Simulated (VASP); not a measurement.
# CsBS2 (Immm) in VASP: single point with PBEsol

Aim: the single point of CsBS2 with PBEsol.

Everything below comes from runs of VASP 6.6.1. Logs are shortened: lines on timing, memory, paths and dates and some standing lists are left out, and cuts for length are marked.

**1. The cell of the first run**

Symmetry: Immm, No. 71, orthorhombic system. Conventional cell: a = 4.490 Å, b = 6.080 Å, c = 17.677 Å, α = 90.00°, β = 90.00°, γ = 90.00°. Within 4.5 Å of Cs (site symmetry mm2) lie 9 S at 3.41 to 3.80 Å and 4 B at 4.00 Å and 2 Cs at 4.49 Å. B (site symmetry mm2) has 3 S at 1.74 to 1.86 Å within 2.3 Å. S (site symmetry mm2) has 1 B at 1.74 Å within 2.3 Å. Within 2.5 Å of S (site symmetry m2m) lie 2 B at 1.86 Å.

**2. Single point, PBEsol**

Input file INCAR:

```
ALGO = Normal ; EDIFF = 1E-6
ENCUT = 500 ; GGA = PS
GGA_COMPAT = F ; ISIF = 2
ISMEAR = -1 ; LASPH = T
LCHARG = F ; LREAL = F
LWAVE = F ; NBANDS = 34
NELM = 120 ; PREC = Accurate
SIGMA = 0.03
```

Input file KPOINTS:

```
k-points
0
Gamma
  6 6 6
```

Input file POSCAR:

```
CsBS2
1.0
   -2.2449009616      3.0399393092      8.8384100289
    2.2449009616     -3.0399393092      8.8384100289
    2.2449009616      3.0399393092     -8.8384100289
Cs B S
2 2 4
Direct
    0.3589721217      0.8589721217      0.5000000000
    0.6410278783      0.1410278783      0.5000000000
    0.9323325327      0.4323325327      0.5000000000
    0.0676674673      0.5676674673      0.5000000000
    0.8340571358      0.3340571358      0.5000000000
    0.1659428642      0.6659428642      0.5000000000
    0.7654141701      0.5000000000      0.2654141701
    0.2345858299      0.5000000000      0.7345858299
```

Potentials or basis: VASP PAW PBE potentials, release 64 (Cs_sv, B, S).

Run with:

```console
cat potpaw_PBE.64/Cs_sv/POTCAR potpaw_PBE.64/B/POTCAR potpaw_PBE.64/S/POTCAR > POTCAR
mpirun -np 1 vasp_std > vasp.out
```

OUTCAR:

```text
EDIFF = 1E-6
   ENCUT = 500
   GGA = PS
   ISIF = 2
   ISMEAR = -1
   LASPH = T
   LREAL = F
   NELM = 120
   PREC = Accurate

 ion  position               nearest neighbor table
   1  0.359  0.859  0.500-
   2  0.641  0.141  0.500-
   3  0.932  0.432  0.500-   5 1.74   7 1.86   8 1.86
   4  0.068  0.568  0.500-   6 1.74   8 1.86   7 1.86
   5  0.834  0.334  0.500-   3 1.74
   6  0.166  0.666  0.500-   4 1.74
   7  0.765  0.500  0.265-   3 1.86   4 1.86
   8  0.235  0.500  0.735-   4 1.86   3 1.86

  LATTYP: Found a body centered orthorhombic cell.
 ALAT       =     4.4898019232
 B/A-ratio  =     1.3541529721
 C/A-ratio  =     3.9371046563

  Lattice vectors:

 A1 = (  -2.2449009616,   3.0399393092,   8.8384100289)
 A2 = (   2.2449009616,  -3.0399393092,   8.8384100289)
 A3 = (   2.2449009616,   3.0399393092,  -8.8384100289)

Analysis of symmetry for initial positions (statically):
=====================================================================
 Subroutine PRICEL returns:
 Original cell was already a primitive cell.

 Routine SETGRP: Setting up the symmetry group for a
 body centered orthorhombic supercell.

 Subroutine GETGRP returns: Found  8 space group operations
 (whereof  8 operations were pure point group operations)
 out of a pool of  8 trial point group operations.

The static configuration has the point symmetry D_2h.

Analysis of symmetry for dynamics (positions and initial velocities):
=====================================================================
 Subroutine PRICEL returns:
 Original cell was already a primitive cell.

 Routine SETGRP: Setting up the symmetry group for a
 body centered orthorhombic supercell.

 Subroutine GETGRP returns: Found  8 space group operations
 (whereof  8 operations were pure point group operations)
 out of a pool of  8 trial point group operations.

The dynamic configuration has the point symmetry D_2h.

 Subroutine INISYM returns: Found  8 space group operations
 (whereof  8 operations are pure point group operations),
 and found     1 'primitive' translations

----------------------------------------------------------------------------------------

                                     Primitive cell

  volume of cell :     241.2661

  direct lattice vectors                    reciprocal lattice vectors
    -2.244900962  3.039939309  8.838410029     0.000000000  0.164476968  0.056571261
     2.244900962 -3.039939309  8.838410029     0.222726975  0.000000000  0.056571261
     2.244900962  3.039939309 -8.838410029     0.222726975  0.164476968  0.000000000

  length of vectors
     9.612403610  9.612403610  9.612403610     0.173933839  0.229799071  0.276875384

  position of ions in fractional coordinates (direct lattice)
     0.358972122  0.858972122  0.500000000
     0.641027878  0.141027878  0.500000000
     0.932332533  0.432332533  0.500000000
     0.067667467  0.567667467  0.500000000
     0.834057136  0.334057136  0.500000000
     0.165942864  0.665942864  0.500000000
     0.765414170  0.500000000  0.265414170
     0.234585830  0.500000000  0.734585830

  ion indices of the primitive-cell ions
   primitive index   ion index
                 1           1
                 2           2
                 3           3
                 4           4
                 5           5
                 6           6
                 7           7
                 8           8

----------------------------------------------------------------------------------------

 KPOINTS: k-points

Automatic generation of k-mesh.
 Grid dimensions read from file:
 generate k-points for:    6    6    6

 Generating k-lattice:

  Cartesian coordinates                     Fractional coordinates (reciprocal lattice)
     0.000000000  0.027412828  0.009428543     0.166666667  0.000000000  0.000000000
     0.037121162  0.000000000  0.009428543     0.000000000  0.166666667  0.000000000
     0.037121162  0.027412828  0.000000000     0.000000000  0.000000000  0.166666667

  Length of vectors
     0.028988973  0.038299845  0.046145897

  Shift w.r.t. Gamma in fractional coordinates (k-lattice)
     0.000000000  0.000000000  0.000000000

 Subroutine IBZKPT returns following result:
 ===========================================

 Found     46 irreducible k-points:

 Following reciprocal coordinates:
            Coordinates               Weight
  0.000000  0.000000  0.000000      1.000000
  0.166667 -0.000000  0.000000      4.000000
  0.333333  0.000000  0.000000      4.000000
  0.500000 -0.000000  0.000000      2.000000
  0.000000  0.166667  0.000000      4.000000
  0.166667  0.166667  0.000000      8.000000
[... 16 lines left out ...]
 -0.166667  0.166667  0.166667      2.000000
  0.166667  0.333333  0.166667      4.000000
 [... further k-points ...]
   k-points           NKPTS =     46   k-points in BZ     NKDIM =     46   number of bands    NBANDS=     34
   number of dos      NEDOS =    301   number of ions     NIONS =      8
   total plane-waves  NPLWV = 343000
   dimension x,y,z NGX =    70 NGY =   70 NGZ =   70
   dimension x,y,z NGXF=   140 NGYF=  140 NGZF=  140
   ions per type =               2   2   4
   NGX,Y,Z   is equivalent  to a cutoff of  12.11, 12.11, 12.11 a.u.
   NGXF,Y,Z  is equivalent  to a cutoff of  24.21, 24.21, 24.21 a.u.
 SYSTEM =  unknown system
   PREC   = accura    normal or accurate (medium, high low for compatibility)
   ISTART =      0    job   : 0-new  1-cont  2-samecut
   ICHARG =      2    charge: 1-file 2-atom 10-const
   ISPIN  =      1    spin polarized calculation?
   LNONCOLLINEAR =      F non collinear calculations
   LSORBIT =      F    spin-orbit coupling
   LASPH  =      T    aspherical Exc in radial PAW
   ENCUT  =  500.0 eV  36.75 Ry    6.06 a.u.  17.53 17.53 17.53*2*pi/ulx,y,z
   NELM   =    120;   NELMIN=  2; NELMDL= -5     # of ELM steps
   EDIFF  = 0.1E-05   stopping-criterion for ELM
   LREAL  =      F    real-space projection
   EDIFFG = 0.1E-04   stopping-criterion for IOM
   NSW    =      0    number of steps for IOM
   IBRION =     -1    ionic relax: 0-MD 1-quasi-New 2-CG
   NFREE  =      0    steps in history (QN), initial steepest desc. (CG)
   ISIF   =      2    stress and relaxation
   ISYM   =      2    0-nonsym 1-usesym 2-fastsym
   POTIM  = 0.5000    time-step for ionic-motion
   TEBEG  =    0.0;   TEEND  =   0.0 temperature during run
   PSTRESS=    0.0 pullay stress
   NELECT =      48.0000    total number of electrons
   NUPDOWN=      -1.0000    fix difference up-down
   EMIN   =  10.00;   EMAX   =-10.00  energy-range for DOS
   EFERMI =   0.00;   METHOD = LEGACY
   ISMEAR =    -1;   SIGMA  =   0.03  broadening in eV -4-tet -1-fermi 0-gaus
   EFERMI_NEDOS =   21; number of points for ismear=-14 and -15
   IALGO  =     38    algorithm
   IMIX   =      4    mixing-type and parameters
     AMIX     =   0.40;   BMIX     =  1.00
     AMIX_MAG =   1.60;   BMIX_MAG =  1.00
  volume/ion in A,a.u.               =      30.16       203.52
  Fermi-wavevector in a.u.,A,eV,Ry     =   0.955703  1.806018 12.427141  0.913369
  Thomas-Fermi vector in A             =   2.084565
   LORBIT       =      0    0 simple, 1 ext, 2 COOP (PROOUT), +10 PAW based schemes
   GGA     = PS    functional components
   LHFCALC =     F    Hartree Fock is set to
   AEXX    =    0.0000 exact exchange contribution
   IVDW    =     0    specifies the selected vdW correction
   LEPSILON=     F    determine dielectric tensor
   LRPA    =     F    only Hartree local field effects (RPA)
 non-spin polarized calculation
  energy-cutoff  :      500.00
  volume of cell :      241.27
 maximum number of plane-waves:      6153
   NGX = 35   NGY = 35   NGZ = 35

 number of electron      47.9999999 magnetization

 Free energy of the ion-electron system (eV)
  ---------------------------------------------------
  ext. energy  EPLUGINS =         0.00000000
  ---------------------------------------------------
  free energy    TOTEN  =       -40.15994316 eV

  energy without entropy =      -40.15994316  energy(sigma->0) =      -40.15994316

 E-fermi :   1.3728     XC(G=0):  -7.9306

 val. band max:        0.7238041686   @ k =   0.5000   0.5000   0.5000
 cond. band min:       3.2811025939   @ k =   0.3333   0.3333   0.1667
 fundamental gap:      2.5572984254
 Fermi energy:         1.3727921859

 k-point     1 :       0.0000    0.0000    0.0000
  band No.  band energies     occupation
      1     -20.0064      2.00000
      2     -19.9938      2.00000
      3     -13.6945      2.00000
      4     -11.1673      2.00000
      5     -11.1550      2.00000
      6     -10.8470      2.00000
[... 26 lines left out ...]
     33       6.7183      0.00000
     34       6.9665      0.00000

 k-point     2 :       0.1667   -0.0000    0.0000
  band No.  band energies     occupation
      1     -20.0054      2.00000
      2     -19.9942      2.00000
      3     -13.6735      2.00000
      4     -11.2510      2.00000
      5     -11.1655      2.00000
      6     -10.8366      2.00000
[... 26 lines left out ...]
     33       6.5287      0.00000
     34       6.8893      0.00000

 k-point     3 :       0.3333    0.0000    0.0000
  band No.  band energies     occupation
      1     -20.0030      2.00000
      2     -19.9952      2.00000
      3     -13.6292      2.00000
      4     -11.4015      2.00000
      5     -11.1861      2.00000
      6     -10.8307      2.00000
[... 26 lines left out ...]
     33       6.7352      0.00000
     34       6.9226      0.00000

 k-point     4 :       0.5000   -0.0000    0.0000
  band No.  band energies     occupation
      1     -20.0014      2.00000
      2     -19.9962      2.00000
      3     -13.6057      2.00000
      4     -11.4724      2.00000
      5     -11.1962      2.00000
      6     -10.8314      2.00000
[... 26 lines left out ...]
     33       6.5346      0.00000
     34       7.2797      0.00000

 k-point     5 :       0.0000    0.1667    0.0000
  band No.  band energies     occupation
      1     -19.9983      2.00000
      2     -19.9874      2.00000
      3     -13.6863      2.00000
      4     -11.1539      2.00000
      5     -11.1504      2.00000
      6     -10.8322      2.00000
[... 621 lines left out ...]
 k-point    22 :       0.3333    0.1667    0.1667
  band No.  band energies     occupation
      1     -19.9797      2.00000
      2     -19.9753      2.00000
      3     -13.5685      2.00000
      4     -11.4469      2.00000
      5     -11.1374      2.00000
      6     -10.7821      2.00000
[... 26 lines left out ...]
     33       6.8777      0.00000
     34       6.8898      0.00000

 k-point    23 :      -0.1667    0.1667    0.1667
  band No.  band energies     occupation
      1     -19.9823      2.00000
      2     -19.9742      2.00000
      3     -13.6696      2.00000
      4     -11.1397      2.00000
      5     -11.1266      2.00000
      6     -10.8083      2.00000
[... 26 lines left out ...]
     33       7.3201      0.00000
     34       7.3608      0.00000

 k-point    24 :       0.1667    0.3333    0.1667
  band No.  band energies     occupation
      1     -19.9725      2.00000
      2     -19.9684      2.00000
      3     -13.5843      2.00000
      4     -11.3596      2.00000
      5     -11.1224      2.00000
      6     -10.7702      2.00000
[... 26 lines left out ...]
     33       6.9984      0.00000
     34       7.1134      0.00000

 [... further k-points ...]
[... 5 lines left out ...]
  --------------------------------------------------------------------------------------
  -------------------------------------------------------------------------------------
  Total       -0.0188380     -0.0770530     -0.1156997     -0.0000000      0.0000000      0.0000000
  in kB       -0.1250975     -0.5116864     -0.7683281     -0.0000000      0.0000000      0.0000000
  external PRESSURE =      -0.4683707 kB  Pullay stress =       0.0000000 kB

 VOLUME and BASIS-vectors are now :
 -----------------------------------------------------------------------------
  energy-cutoff  :      500.00
  volume of cell :      241.27
      direct lattice vectors                 reciprocal lattice vectors
    -2.244900962  3.039939309  8.838410029     0.000000000  0.164476968  0.056571261
     2.244900962 -3.039939309  8.838410029     0.222726975  0.000000000  0.056571261
     2.244900962  3.039939309 -8.838410029     0.222726975  0.164476968  0.000000000

 POSITION                                       TOTAL-FORCE (eV/Angst)
 -----------------------------------------------------------------------------------
      2.24490      0.00000      6.34549         0.000000      0.000000      0.000418
      0.00000      3.03994      2.49292         0.000000      0.000000     -0.000418
      0.00000      3.03994      7.64226        -0.000000      0.000000     -0.016110
      2.24490      0.00000      1.19615         0.000000      0.000000      0.016110
      0.00000      3.03994      5.90507         0.000000      0.000000      0.036046
      2.24490      0.00000      2.93334        -0.000000      0.000000     -0.036046
     -0.00000      1.61369      8.83841         0.000000      0.020368      0.000000
      2.24490      1.42625      0.00000         0.000000     -0.020368     -0.000000
 -----------------------------------------------------------------------------------
    total drift:                                0.000000      0.000000     -0.000000

  FREE ENERGIE OF THE ION-ELECTRON SYSTEM (eV)
  ---------------------------------------------------
  free  energy   TOTEN  =       -40.1599431559 eV

  energy  without entropy=      -40.1599431559  energy(sigma->0) =      -40.15994316
```

It took 27 min on 1 thread of Intel Xeon 8259CL, shared host; peak memory 0.89 GiB.

Results:

```
Free energy            : -40.1599 eV
Pressure               : 0.0 GPa
Largest force          : 0.036 eV/Å
Band gap on the k mesh : 2.56 eV (least direct gap 2.75 eV)
```

Forces in eV/Å, atoms in the order of the input:
```
Cs   0.000  0.000  0.000
Cs   0.000  0.000  0.000
B    0.000  0.000 -0.016
B    0.000  0.000  0.016
S    0.000  0.000  0.036
S    0.000  0.000 -0.036
S    0.000  0.020  0.000
S    0.000 -0.020  0.000
```

Levels at points of the mesh, in eV from the valence-band top:
```
           k point  band 21  band 22  band 23  band 24  band 25  band 26  band 27  band 28
(0.00, 0.00, 0.00)    -0.68    -0.33    -0.31    -0.10     2.80     3.30     3.58     4.00
(0.50, 0.00, 0.00)    -1.06    -1.02    -0.34    -0.32     3.51     3.99     4.57     4.57
(0.00, 0.50, 0.00)    -1.18    -1.07    -0.36    -0.25     2.79     2.98     3.57     5.56
(0.50, 0.50, 0.00)    -1.54    -0.93    -0.58    -0.22     2.59     4.02     4.38     5.00
(0.50, 0.50, 0.50)    -0.68    -0.44    -0.20     0.00     2.96     3.58     3.79     4.13
```

Caveat: the PAW data sets were made with another functional, which shifts forces and pressure a little; spin-orbit coupling is left out, which moves the levels of the heavy elements. A k mesh can miss the band edges.
